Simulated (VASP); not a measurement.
# CaC2 (I4/mmm) in VASP: single point with PBEsol

Aim: the single point of CaC2 with PBEsol.

Program: VASP 6.6.1. These are calculated values, not measurements. Logs are shortened: lines on timing, memory, paths and dates and some standing lists are left out, and cuts for length are marked.

## 1. The cell of the first run

Symmetry: I4/mmm, No. 139, tetragonal system. The conventional cell has a = 3.820 Å, b = 3.820 Å, c = 6.339 Å, α = 90.00°, β = 90.00°, γ = 90.00°. Ca (site symmetry 4/mmm) has 10 C at 2.54 to 2.77 Å within 3.4 Å. C (site symmetry 4mm) has 1 C at 1.26 Å within 1.7 Å.

## 2. Single point, PBEsol

Contents of INCAR:

```
SYSTEM = CaC2
ALGO = Normal
EDIFF = 1E-6
ENCUT = 910
GGA = PS
GGA_COMPAT = .FALSE.
ISIF = 2
ISMEAR = 0
LASPH = .TRUE.
LCHARG = .TRUE.
LELF = .TRUE.
LREAL = .FALSE.
LVHAR = .TRUE.
LWAVE = .FALSE.
NBANDS = 16
NELM = 120
PREC = Accurate
SIGMA = 0.02
```

Contents of KPOINTS:

```
k-points
0
G
  10 10 10
  0 0 0
```

Contents of POSCAR:

```
CaC2
1.0
   -1.9099521839      1.9099521839      3.1693317617
    1.9099521839     -1.9099521839      3.1693317617
    1.9099521839      1.9099521839     -3.1693317617
Ca C
1 2
Direct
    0.0000000000      0.0000000000      0.0000000000
    0.5993622953      0.5993622953      0.0000000000
    0.4006377047      0.4006377047      0.0000000000
```

Potentials or basis: VASP PAW PBE potentials, release 64 (Ca_sv, C_h).

Launch:

```console
> cat potpaw_PBE.64/Ca_sv/POTCAR potpaw_PBE.64/C_h/POTCAR > POTCAR
> mpirun -np 1 vasp_std > vasp.out
```

OUTCAR:

```text
SYSTEM = CaC2
   EDIFF = 1E-6
   ENCUT = 910
   GGA = PS
   ISIF = 2
   ISMEAR = 0
   LASPH = .TRUE.
   LREAL = .FALSE.
   NELM = 120
   PREC = Accurate

 ion  position               nearest neighbor table
   1  0.000  0.000  0.000-
   2  0.599  0.599  0.000-   3 1.26
   3  0.401  0.401  0.000-   2 1.26

  LATTYP: Found a body centered tetragonal cell.
 ALAT       =     3.8199043678
 C/A-ratio  =     1.6593775428

  Lattice vectors:

 A1 = (  -1.9099521839,   1.9099521839,   3.1693317617)
 A2 = (   1.9099521839,  -1.9099521839,   3.1693317617)
 A3 = (   1.9099521839,   1.9099521839,  -3.1693317617)

Analysis of symmetry for initial positions (statically):
=====================================================================
 Subroutine PRICEL returns:
 Original cell was already a primitive cell.

 Routine SETGRP: Setting up the symmetry group for a
 body centered tetragonal supercell.

 Subroutine GETGRP returns: Found 16 space group operations
 (whereof 16 operations were pure point group operations)
 out of a pool of 16 trial point group operations.

The static configuration has the point symmetry D_4h.

Analysis of symmetry for dynamics (positions and initial velocities):
=====================================================================
 Subroutine PRICEL returns:
 Original cell was already a primitive cell.

 Routine SETGRP: Setting up the symmetry group for a
 body centered tetragonal supercell.

 Subroutine GETGRP returns: Found 16 space group operations
 (whereof 16 operations were pure point group operations)
 out of a pool of 16 trial point group operations.

The dynamic configuration has the point symmetry D_4h.

 Subroutine INISYM returns: Found 16 space group operations
 (whereof 16 operations are pure point group operations),
 and found     1 'primitive' translations

----------------------------------------------------------------------------------------

                                     Primitive cell

  volume of cell :      46.2458

  direct lattice vectors                    reciprocal lattice vectors
    -1.909952184  1.909952184  3.169331762     0.000000000  0.261786658  0.157761963
[... 79 lines left out ...]
   PREC   = accura    normal or accurate (medium, high low for compatibility)
   ISTART =      0    job   : 0-new  1-cont  2-samecut
   ICHARG =      2    charge: 1-file 2-atom 10-const
   ISPIN  =      1    spin polarized calculation?
   LNONCOLLINEAR =      F non collinear calculations
   LSORBIT =      F    spin-orbit coupling
   LASPH  =      T    aspherical Exc in radial PAW
   ENCUT  =  910.0 eV  66.88 Ry    8.18 a.u.  10.24 10.24 10.24*2*pi/ulx,y,z
   NELM   =    120;   NELMIN=  2; NELMDL= -5     # of ELM steps
   EDIFF  = 0.1E-05   stopping-criterion for ELM
   LREAL  =      F    real-space projection
   EDIFFG = 0.1E-04   stopping-criterion for IOM
   NSW    =      0    number of steps for IOM
   IBRION =     -1    ionic relax: 0-MD 1-quasi-New 2-CG
   NFREE  =      0    steps in history (QN), initial steepest desc. (CG)
   ISIF   =      2    stress and relaxation
   ISYM   =      2    0-nonsym 1-usesym 2-fastsym
   POTIM  = 0.5000    time-step for ionic-motion
   TEBEG  =    0.0;   TEEND  =   0.0 temperature during run
   PSTRESS=    0.0 pullay stress
   NELECT =      18.0000    total number of electrons
   NUPDOWN=      -1.0000    fix difference up-down
   EMIN   =  10.00;   EMAX   =-10.00  energy-range for DOS
   EFERMI =   0.00;   METHOD = LEGACY
   ISMEAR =     0;   SIGMA  =   0.02  broadening in eV -4-tet -1-fermi 0-gaus
   EFERMI_NEDOS =   21; number of points for ismear=-14 and -15
   IALGO  =     38    algorithm
   IMIX   =      4    mixing-type and parameters
     AMIX     =   0.40;   BMIX     =  1.00
     AMIX_MAG =   1.60;   BMIX_MAG =  1.00
  volume/ion in A,a.u.               =      15.42       104.03
  Fermi-wavevector in a.u.,A,eV,Ry     =   1.195294  2.258778 19.439024  1.428728
  Thomas-Fermi vector in A             =   2.331263
   LORBIT       =      0    0 simple, 1 ext, 2 COOP (PROOUT), +10 PAW based schemes
   GGA     = PS    functional components
   LHFCALC =     F    Hartree Fock is set to
   AEXX    =    0.0000 exact exchange contribution
   IVDW    =     0    specifies the selected vdW correction
   LEPSILON=     F    determine dielectric tensor
   LRPA    =     F    only Hartree local field effects (RPA)
 non-spin polarized calculation
 Gauss-broadening in eV      SIGMA  =   0.02
  energy-cutoff  :      910.00
  volume of cell :       46.25
 maximum number of plane-waves:      2908
 NGX is ok and might be reduce to    42
   NGX = 21   NGY = 21   NGZ = 21

 number of electron      18.0000000 magnetization

 Free energy of the ion-electron system (eV)
  ---------------------------------------------------
  ext. energy  EPLUGINS =         0.00000000
  ---------------------------------------------------
  free energy    TOTEN  =       -21.21221231 eV

  energy without entropy =      -21.21221231  energy(sigma->0) =      -21.21221231

 E-fermi :   2.0808     XC(G=0):  -9.7956

 val. band max:        1.9025888938   @ k =  -0.4000  -0.4000   0.4000
 cond. band min:       2.9512709537   @ k =   0.5000   0.5000   0.0000
 fundamental gap:      1.0486820599
 Fermi energy:         2.0808461906

 k-point     1 :       0.0000    0.0000    0.0000
  band No.  band energies     occupation
      1     -36.7161      2.00000
      2     -17.8162      2.00000
      3     -17.8162      2.00000
      4     -17.6967      2.00000
      5     -11.0138      2.00000
      6      -0.9046      2.00000
[... 433 lines left out ...]
      3     -17.8997      2.00000
      4     -17.7457      2.00000
      5     -10.5742      2.00000
      6      -1.9753      2.00000
[... 8 lines left out ...]
     15      10.0543      0.00000
     16      10.4052      0.00000

 [... further k-points ...]
[... 5 lines left out ...]
  --------------------------------------------------------------------------------------
  -------------------------------------------------------------------------------------
  Total        0.0378962      0.0378962      0.1102864      0.0000000     -0.0000000      0.0000000
  in kB        1.3129047      1.3129047      3.8208487      0.0000000     -0.0000000      0.0000000
  external PRESSURE =       2.1488860 kB  Pullay stress =       0.0000000 kB

 VOLUME and BASIS-vectors are now :
 -----------------------------------------------------------------------------
  energy-cutoff  :      910.00
  volume of cell :       46.25
      direct lattice vectors                 reciprocal lattice vectors
    -1.909952184  1.909952184  3.169331762     0.000000000  0.261786658  0.157761963
     1.909952184 -1.909952184  3.169331762     0.261786658  0.000000000  0.157761963
     1.909952184  1.909952184 -3.169331762     0.261786658  0.261786658  0.000000000

 POSITION                                       TOTAL-FORCE (eV/Angst)
 -----------------------------------------------------------------------------------
      0.00000      0.00000      0.00000        -0.000000     -0.000000      0.000000
      0.00000      0.00000      3.79916         0.000000      0.000000      0.026555
      0.00000      0.00000      2.53951        -0.000000     -0.000000     -0.026555
 -----------------------------------------------------------------------------------
    total drift:                                0.000000     -0.000000      0.000000

  FREE ENERGIE OF THE ION-ELECTRON SYSTEM (eV)
  ---------------------------------------------------
  free  energy   TOTEN  =       -21.2122123079 eV

  energy  without entropy=      -21.2122123079  energy(sigma->0) =      -21.21221231
```

stdout:

```text
POSCAR found type information on POSCAR CaC
 POSCAR found :  2 types and       3 ions
 scaLAPACK will be used
 -----------------------------------------------------------------------------
|                                                                             |
|                                                                             |
|     You enforced a specific xc type in the INCAR file but a different       |
|     I HOPE YOU KNOW WHAT YOU ARE DOING!                                     |
|                                                                             |
 -----------------------------------------------------------------------------

 LDA part: xc-table for (Slater+PW92), standard interpolation
 POSCAR, INCAR and KPOINTS ok, starting setup
 FFT: planning ... GRIDC
 FFT: planning ... GRID_SOFT
 FFT: planning ... GRID
 WAVECAR not read
 entering main loop
```

It took 2 min on 1 thread of AMD EPYC 9R45 (Zen 5), shared host; peak memory 0.34 GiB.

What came out:

* Free energy: -21.2122 eV
* Pressure: 0.2 GPa
* Largest force: 0.027 eV/Å
* Band gap on the k mesh: 1.05 eV (least direct gap 2.17 eV)

Forces in eV/Å, atoms in the order of the input:
```
Ca   0.000  0.000  0.000
C    0.000  0.000  0.027
C    0.000  0.000 -0.027
```

Caveat: the cutoff is under 1.25 times the usual one of these potentials, so pressure, stress and relaxed cells hold a basis-set (Pulay) error; the PAW data sets were made with another functional, which shifts forces and pressure a little. A k mesh can miss the band edges.
